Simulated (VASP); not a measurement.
# SmZn2: molecular dynamics, part 3 of 4

Wanted: temperature and structure of SmZn2 along a short trajectory. The start is a cell from a database of measured crystal structures.

VASP 6.6.1; PBEsol, 4f electrons in the core; plane waves and PAW (Sm_3, Zn).

Still holding for the runs below: The data set Sm_3 holds the 4f electrons frozen in the core, so no f bands or f moments appear.

So far. Step 2 (Relax the host): The run ended after 19 ionic steps, 0.109 eV below its first step, once forces and stress met EDIFFG = -0.02. Step 3 (Relax the host again, on a new basis): The run ended after 2 ionic steps, 0.000 eV below its first step, once forces and stress met EDIFFG = -0.02.

## Step 4: Molecular dynamics

System of this step: SmZn2. Symmetry: Imma, No. 74, orthorhombic system. The conventional cell has a = 4.493 Å, b = 7.209 Å, c = 7.303 Å, α = 90.00°, β = 90.00°, γ = 90.00°. Sm has 12 Zn at 3.04 to 3.28 Å nearest. Nearest to Zn lie 4 Zn at 2.55 to 2.76 Å and 6 Sm at 3.04 to 3.28 Å. Farther neighbours are not listed.

Few k-points, a looser threshold and, at fixed cell, a modest cutoff make many steps affordable, at some cost in the accuracy of forces and more in that of pressure. The electronic smearing is set to the highest ionic temperature of the stage, and to no less than 300 K.

INCAR reads:

```
SYSTEM = SmZn2
PREC = Normal
ENCUT = 240
EDIFF = 1E-04
NELM = 120
ISMEAR = -1
SIGMA = 0.1293
LREAL = Auto
ALGO = VeryFast
GGA = PS
NBANDS = 173
LWAVE = .FALSE.
LCHARG = .FALSE.
NCORE = 4
IBRION = 0
NSW = 180
POTIM = 2
TEBEG = 300
TEEND = 1500
ISYM = 0
ISIF = 2
NELMIN = 4
MAXMIX = 40
NBLOCK = 5
RANDOM_SEED = 324038 0 0
NWRITE = 1
MDALGO = 0
SMASS = -1
```

POSCAR reads:

```
SmZn2
1.0
    0.0000000000      0.0000000000      7.3029339132
    4.4929707460     -7.2093030394      0.0000000000
    4.4929707460      7.2093030394     -7.3029339132
Sm Zn
8 16
Direct
    0.3318619810      0.1250000000      0.3750000000
    0.3318619810      0.1250000000      0.8750000000
    0.8318619810      0.6250000000      0.3750000000
    0.8318619810      0.6250000000      0.8750000000
    0.6681380190      0.8750000000      0.1250000000
    0.6681380190      0.8750000000      0.6250000000
    0.1681380190      0.3750000000      0.1250000000
    0.1681380190      0.3750000000      0.6250000000
    0.6146413819      0.2207075941      0.2792924060
    0.6146413819      0.2207075941      0.7792924060
    0.1146413819      0.7207075941      0.2792924060
    0.1146413819      0.7207075941      0.7792924060
    0.8060565700      0.0292924060      0.4707075941
    0.8060565700      0.0292924059      0.9707075940
    0.3060565700      0.5292924060      0.4707075941
    0.3060565700      0.5292924059      0.9707075940
    0.3853586182      0.7792924060      0.2207075941
    0.3853586182      0.7792924060      0.7207075941
    0.8853586182      0.2792924060      0.2207075941
    0.8853586182      0.2792924060      0.7207075941
    0.1939434300      0.9707075940      0.0292924060
    0.1939434301      0.9707075940      0.5292924060
    0.6939434300      0.4707075940      0.0292924060
    0.6939434300      0.4707075940      0.5292924060
```

KPOINTS reads:

```
Automatic mesh
0
Gamma
2 2 2
0 0 0
```

PAW data sets: Sm_3 and Zn (PBE family, release 64).

On the command line:

```console
$ mpirun -np 4 vasp_std
```

What it wrote:

```text
[banner, memory and clock lines left out]
running    4 mpi-ranks, on    1 nodes
 distrk:  each k-point on    4 cores,    1 groups
 distr:  one band on    4 cores,    1 groups

 POSCAR found type information on POSCAR SmZn
 POSCAR found :  2 types and      24 ions
 [... a notice as in an earlier step ...]

 LDA part: xc-table for (Slater+PW92), standard interpolation
 POSCAR, INCAR and KPOINTS ok, starting setup
 FFT: planning ... GRIDC
 FFT: planning ... GRID_SOFT
 FFT: planning ... GRID
 WAVECAR not read
 prediction of wavefunctions initialized - no I/O
 entering main loop
       N       E                     dE             d eps       ncg     rms          rms(c)
RMM:   1     0.710080788748E+03    0.71008E+03   -0.87114E+04  1384   0.110E+03
RMM:   2    -0.260155648836E+02   -0.73610E+03   -0.15601E+04  1384   0.273E+02
RMM:   3    -0.586891569173E+02   -0.32674E+02   -0.17362E+03  1384   0.979E+01
RMM:   4    -0.737728289672E+02   -0.15084E+02   -0.18804E+02  1384   0.338E+01
RMM:   5    -0.786600803406E+02   -0.48873E+01   -0.40967E+01  1384   0.137E+01
RMM:   6    -0.801622438616E+02   -0.15022E+01   -0.12968E+01  1384   0.724E+00
RMM:   7    -0.806411933045E+02   -0.47895E+00   -0.46643E+00  1384   0.360E+00
RMM:   8    -0.808281239020E+02   -0.18693E+00   -0.18560E+00  1384   0.208E+00
RMM:   9    -0.809320006704E+02   -0.10388E+00   -0.10797E+00  3015   0.112E+00
RMM:  10    -0.809492254835E+02   -0.17225E-01   -0.20921E-01  2926   0.401E-01
RMM:  11    -0.809515472312E+02   -0.23217E-02   -0.23752E-02  2821   0.167E-01
RMM:  12    -0.809518443410E+02   -0.29711E-03   -0.34677E-03  2714   0.686E-02    0.186E+01
RMM:  13    -0.756417006486E+02    0.53101E+01   -0.42785E+01  5077   0.191E+01    0.945E+00
RMM:  14    -0.751265664276E+02    0.51513E+00   -0.22601E+00  4922   0.496E+00    0.499E+00
RMM:  15    -0.750372741739E+02    0.89292E-01   -0.10521E-01  3825   0.680E-01    0.542E-01
RMM:  16    -0.750313826513E+02    0.58915E-02   -0.18548E-02  3093   0.359E-01    0.130E-01
RMM:  17    -0.750311450956E+02    0.23756E-03   -0.25977E-03  2872   0.106E-01    0.430E-02
RMM:  18    -0.750311817826E+02   -0.36687E-04   -0.46439E-04  2067   0.453E-02
      1 T=   307. E= -.74119462E+02 F= -.75031182E+02 E0= -.74528223E+02  EK= 0.91172E+00 SP= 0.00E+00 SK= 0.00E+00
 bond charge predicted
       N       E                     dE             d eps       ncg     rms          rms(c)
RMM:   1    -0.750204188922E+02    0.10726E-01   -0.36614E+00  2768   0.483E+00    0.192E-01
RMM:   2    -0.750285820184E+02   -0.81631E-02   -0.90524E-02  2768   0.795E-01    0.993E-02
RMM:   3    -0.750289688740E+02   -0.38686E-03   -0.69634E-03  2830   0.251E-01    0.664E-02
RMM:   4    -0.750289687297E+02    0.14427E-06   -0.97206E-04  2864   0.894E-02
      2 T=   306. E= -.74120612E+02 F= -.75028969E+02 E0= -.74525955E+02  EK= 0.90836E+00 SP= 0.00E+00 SK= 0.00E+00
[... from here on, the cycles between the ionic steps are left out ...]
      4 T=   299. E= -.74121511E+02 F= -.75011667E+02 E0= -.74508853E+02  EK= 0.89016E+00 SP= 0.00E+00 SK= 0.00E+00
      7 T=   332. E= -.73966805E+02 F= -.74954561E+02 E0= -.74452453E+02  EK= 0.98776E+00 SP= 0.00E+00 SK= 0.00E+00
     10 T=   301. E= -.73966756E+02 F= -.74860440E+02 E0= -.74359483E+02  EK= 0.89368E+00 SP= 0.00E+00 SK= 0.00E+00
     13 T=   343. E= -.73710065E+02 F= -.74729809E+02 E0= -.74230454E+02  EK= 0.10197E+01 SP= 0.00E+00 SK= 0.00E+00
     16 T=   407. E= -.73369022E+02 F= -.74578042E+02 E0= -.74080601E+02  EK= 0.12090E+01 SP= 0.00E+00 SK= 0.00E+00
     19 T=   347. E= -.73363426E+02 F= -.74395376E+02 E0= -.73900360E+02  EK= 0.10319E+01 SP= 0.00E+00 SK= 0.00E+00
     22 T=   420. E= -.72965413E+02 F= -.74214592E+02 E0= -.73722231E+02  EK= 0.12492E+01 SP= 0.00E+00 SK= 0.00E+00
     25 T=   360. E= -.72965353E+02 F= -.74036182E+02 E0= -.73546828E+02  EK= 0.10708E+01 SP= 0.00E+00 SK= 0.00E+00
     28 T=   438. E= -.72572199E+02 F= -.73874382E+02 E0= -.73388415E+02  EK= 0.13022E+01 SP= 0.00E+00 SK= 0.00E+00
     31 T=   507. E= -.72231321E+02 F= -.73737640E+02 E0= -.73255336E+02  EK= 0.15063E+01 SP= 0.00E+00 SK= 0.00E+00
     34 T=   465. E= -.72228291E+02 F= -.73611704E+02 E0= -.73133737E+02  EK= 0.13834E+01 SP= 0.00E+00 SK= 0.00E+00
     37 T=   528. E= -.71931675E+02 F= -.73501281E+02 E0= -.73028075E+02  EK= 0.15696E+01 SP= 0.00E+00 SK= 0.00E+00
     40 T=   491. E= -.71931734E+02 F= -.73392527E+02 E0= -.72924663E+02  EK= 0.14608E+01 SP= 0.00E+00 SK= 0.00E+00
     43 T=   548. E= -.71651384E+02 F= -.73280469E+02 E0= -.72818497E+02  EK= 0.16291E+01 SP= 0.00E+00 SK= 0.00E+00
     46 T=   607. E= -.71358231E+02 F= -.73161850E+02 E0= -.72706063E+02  EK= 0.18036E+01 SP= 0.00E+00 SK= 0.00E+00
     49 T=   561. E= -.71356212E+02 F= -.73025468E+02 E0= -.72576434E+02  EK= 0.16693E+01 SP= 0.00E+00 SK= 0.00E+00
     52 T=   623. E= -.71025610E+02 F= -.72877614E+02 E0= -.72435398E+02  EK= 0.18520E+01 SP= 0.00E+00 SK= 0.00E+00
     55 T=   567. E= -.71025557E+02 F= -.72712180E+02 E0= -.72276884E+02  EK= 0.16866E+01 SP= 0.00E+00 SK= 0.00E+00
     58 T=   632. E= -.70651429E+02 F= -.72531393E+02 E0= -.72102965E+02  EK= 0.18800E+01 SP= 0.00E+00 SK= 0.00E+00
     61 T=   707. E= -.70245196E+02 F= -.72346115E+02 E0= -.71924076E+02  EK= 0.21009E+01 SP= 0.00E+00 SK= 0.00E+00
     64 T=   642. E= -.70241328E+02 F= -.72149149E+02 E0= -.71733310E+02  EK= 0.19078E+01 SP= 0.00E+00 SK= 0.00E+00
     67 T=   720. E= -.69823744E+02 F= -.71962927E+02 E0= -.71552482E+02  EK= 0.21392E+01 SP= 0.00E+00 SK= 0.00E+00
     70 T=   658. E= -.69823768E+02 F= -.71780358E+02 E0= -.71374575E+02  EK= 0.19566E+01 SP= 0.00E+00 SK= 0.00E+00
     73 T=   734. E= -.69421884E+02 F= -.71602642E+02 E0= -.71200615E+02  EK= 0.21808E+01 SP= 0.00E+00 SK= 0.00E+00
     76 T=   807. E= -.69027006E+02 F= -.71425224E+02 E0= -.71025867E+02  EK= 0.23982E+01 SP= 0.00E+00 SK= 0.00E+00
     79 T=   741. E= -.69023943E+02 F= -.71226941E+02 E0= -.70829370E+02  EK= 0.22030E+01 SP= 0.00E+00 SK= 0.00E+00
     82 T=   817. E= -.68593522E+02 F= -.71022330E+02 E0= -.70625755E+02  EK= 0.24288E+01 SP= 0.00E+00 SK= 0.00E+00
     85 T=   748. E= -.68593470E+02 F= -.70816429E+02 E0= -.70420393E+02  EK= 0.22230E+01 SP= 0.00E+00 SK= 0.00E+00
     88 T=   835. E= -.68156170E+02 F= -.70637221E+02 E0= -.70241483E+02  EK= 0.24811E+01 SP= 0.00E+00 SK= 0.00E+00
     91 T=   907. E= -.67817787E+02 F= -.70513306E+02 E0= -.70117617E+02  EK= 0.26955E+01 SP= 0.00E+00 SK= 0.00E+00
     94 T=   889. E= -.67816844E+02 F= -.70461241E+02 E0= -.70065187E+02  EK= 0.26444E+01 SP= 0.00E+00 SK= 0.00E+00
     97 T=   945. E= -.67673241E+02 F= -.70481499E+02 E0= -.70084446E+02  EK= 0.28083E+01 SP= 0.00E+00 SK= 0.00E+00
    100 T=   969. E= -.67673615E+02 F= -.70553130E+02 E0= -.70154215E+02  EK= 0.28795E+01 SP= 0.00E+00 SK= 0.00E+00
    103 T=   994. E= -.67689246E+02 F= -.70644504E+02 E0= -.70242713E+02  EK= 0.29553E+01 SP= 0.00E+00 SK= 0.00E+00
    106 T=  1007. E= -.67737949E+02 F= -.70730767E+02 E0= -.70324959E+02  EK= 0.29928E+01 SP= 0.00E+00 SK= 0.00E+00
    109 T=  1031. E= -.67737849E+02 F= -.70801742E+02 E0= -.70390848E+02  EK= 0.30639E+01 SP= 0.00E+00 SK= 0.00E+00
    112 T=  1046. E= -.67748711E+02 F= -.70857373E+02 E0= -.70440723E+02  EK= 0.31087E+01 SP= 0.00E+00 SK= 0.00E+00
    115 T=  1059. E= -.67748831E+02 F= -.70896726E+02 E0= -.70474439E+02  EK= 0.31479E+01 SP= 0.00E+00 SK= 0.00E+00
    118 T=  1075. E= -.67714210E+02 F= -.70911541E+02 E0= -.70484555E+02  EK= 0.31973E+01 SP= 0.00E+00 SK= 0.00E+00
    121 T=  1107. E= -.67600153E+02 F= -.70890271E+02 E0= -.70460054E+02  EK= 0.32901E+01 SP= 0.00E+00 SK= 0.00E+00
    124 T=  1086. E= -.67600016E+02 F= -.70827374E+02 E0= -.70395387E+02  EK= 0.32274E+01 SP= 0.00E+00 SK= 0.00E+00
    127 T=  1131. E= -.67383063E+02 F= -.70744131E+02 E0= -.70311453E+02  EK= 0.33611E+01 SP= 0.00E+00 SK= 0.00E+00
    130 T=  1106. E= -.67382885E+02 F= -.70670717E+02 E0= -.70237782E+02  EK= 0.32878E+01 SP= 0.00E+00 SK= 0.00E+00
    133 T=  1170. E= -.67167305E+02 F= -.70645652E+02 E0= -.70212234E+02  EK= 0.34783E+01 SP= 0.00E+00 SK= 0.00E+00
    136 T=  1207. E= -.67105559E+02 F= -.70692977E+02 E0= -.70258408E+02  EK= 0.35874E+01 SP= 0.00E+00 SK= 0.00E+00
    139 T=  1246. E= -.67106071E+02 F= -.70811843E+02 E0= -.70375346E+02  EK= 0.37058E+01 SP= 0.00E+00 SK= 0.00E+00
    142 T=  1259. E= -.67229145E+02 F= -.70971258E+02 E0= -.70532275E+02  EK= 0.37421E+01 SP= 0.00E+00 SK= 0.00E+00
    145 T=  1314. E= -.67229498E+02 F= -.71136809E+02 E0= -.70695137E+02  EK= 0.39073E+01 SP= 0.00E+00 SK= 0.00E+00
    148 T=  1302. E= -.67401260E+02 F= -.71272454E+02 E0= -.70828085E+02  EK= 0.38712E+01 SP= 0.00E+00 SK= 0.00E+00
    151 T=  1307. E= -.67471688E+02 F= -.71356406E+02 E0= -.70909310E+02  EK= 0.38847E+01 SP= 0.00E+00 SK= 0.00E+00
    154 T=  1315. E= -.67471617E+02 F= -.71381814E+02 E0= -.70931973E+02  EK= 0.39102E+01 SP= 0.00E+00 SK= 0.00E+00
    157 T=  1336. E= -.67385677E+02 F= -.71356559E+02 E0= -.70903987E+02  EK= 0.39709E+01 SP= 0.00E+00 SK= 0.00E+00
    160 T=  1317. E= -.67385672E+02 F= -.71301015E+02 E0= -.70845928E+02  EK= 0.39153E+01 SP= 0.00E+00 SK= 0.00E+00
    163 T=  1358. E= -.67196429E+02 F= -.71232805E+02 E0= -.70775688E+02  EK= 0.40364E+01 SP= 0.00E+00 SK= 0.00E+00
    166 T=  1407. E= -.66978019E+02 F= -.71160037E+02 E0= -.70701653E+02  EK= 0.41820E+01 SP= 0.00E+00 SK= 0.00E+00
    169 T=  1379. E= -.66977817E+02 F= -.71076862E+02 E0= -.70618135E+02  EK= 0.40990E+01 SP= 0.00E+00 SK= 0.00E+00
    172 T=  1429. E= -.66734605E+02 F= -.70983780E+02 E0= -.70525678E+02  EK= 0.42492E+01 SP= 0.00E+00 SK= 0.00E+00
    175 T=  1397. E= -.66734547E+02 F= -.70886425E+02 E0= -.70429626E+02  EK= 0.41519E+01 SP= 0.00E+00 SK= 0.00E+00
    178 T=  1456. E= -.66476257E+02 F= -.70804435E+02 E0= -.70349045E+02  EK= 0.43282E+01 SP= 0.00E+00 SK= 0.00E+00
    179 T=  1449. E= -.66476216E+02 F= -.70783341E+02 E0= -.70328335E+02  EK= 0.43071E+01 SP= 0.00E+00 SK= 0.00E+00
Information: wavefunction orthogonal band  161  0.8827
Information: wavefunction orthogonal band  162  0.8976
Information: wavefunction orthogonal band  166  0.8876
Information: wavefunction orthogonal band  169  0.8744
Information: wavefunction orthogonal band  163  0.8881
Information: wavefunction orthogonal band  159  0.8824
Information: wavefunction orthogonal band  160  0.8990
Information: wavefunction orthogonal band  163  0.8976
Information: wavefunction orthogonal band  161  0.8515
Information: wavefunction orthogonal band  166  0.8680
Information: wavefunction orthogonal band  169  0.8990
Information: wavefunction orthogonal band  172  0.8802
Information: wavefunction orthogonal band  164  0.8851
Information: wavefunction orthogonal band  168  0.8936
Information: wavefunction orthogonal band  162  0.8846
Information: wavefunction orthogonal band  167  0.8928
Information: wavefunction orthogonal band  168  0.8807
Information: wavefunction orthogonal band  169  0.8507
Information: wavefunction orthogonal band  167  0.8953
Information: wavefunction orthogonal band  161  0.8734
Information: wavefunction orthogonal band  169  0.8641
 bond charge predicted
 prediction of wavefunctions
       N       E                     dE             d eps       ncg     rms          rms(c)
RMM:   1    -0.707648295340E+02    0.18472E-01   -0.13127E-01  2953   0.538E-01    0.230E-02
RMM:   2    -0.707666692345E+02   -0.18397E-02   -0.14995E-02  2991   0.212E-01    0.266E-02
RMM:   3    -0.707668539339E+02   -0.18470E-03   -0.15598E-03  2767   0.806E-02    0.280E-02
RMM:   4    -0.707668893365E+02   -0.35403E-04   -0.33021E-04  1884   0.359E-02
    180 T=  1443. E= -.66476187E+02 F= -.70766889E+02 E0= -.70312205E+02  EK= 0.42907E+01 SP= 0.00E+00 SK= 0.00E+00
Information: wavefunction orthogonal band  164  0.8879
Information: wavefunction orthogonal band  170  0.8650
Information: wavefunction orthogonal band  159  0.8942
Information: wavefunction orthogonal band  166  0.8955
Information: wavefunction orthogonal band  162  0.8926
Information: wavefunction orthogonal band  165  0.8951
Information: wavefunction orthogonal band  169  0.8680
Information: wavefunction orthogonal band  170  0.8992
Information: wavefunction orthogonal band  172  0.8884
Information: wavefunction orthogonal band  162  0.8943
Information: wavefunction orthogonal band  172  0.8985
Information: wavefunction orthogonal band  166  0.8857
 bond charge predicted
 prediction of wavefunctions
 wavefunctions rotated
```

The job ended after 21 min (4 MPI ranks of Intel Xeon 6975P-C (Granite Rapids), shared host; peak memory 0.86 GiB).

(Part 3 of 4 ends here.)

[Lines on the potential files, build, host, timing and source positions are cut from VASP's logs without a mark.]

[Logs are printed without paths, hosts, clocks, repeated set-up lines and the standing remarks that a program may print on its own settings, such as how far it seeks lower states.]

[Hosts, paths, dates, database ids (printed as entryN), source tags and the programs' standing remarks are cut or masked in the printed files.]

[Runs that stopped without an error message from VASP are left out.]
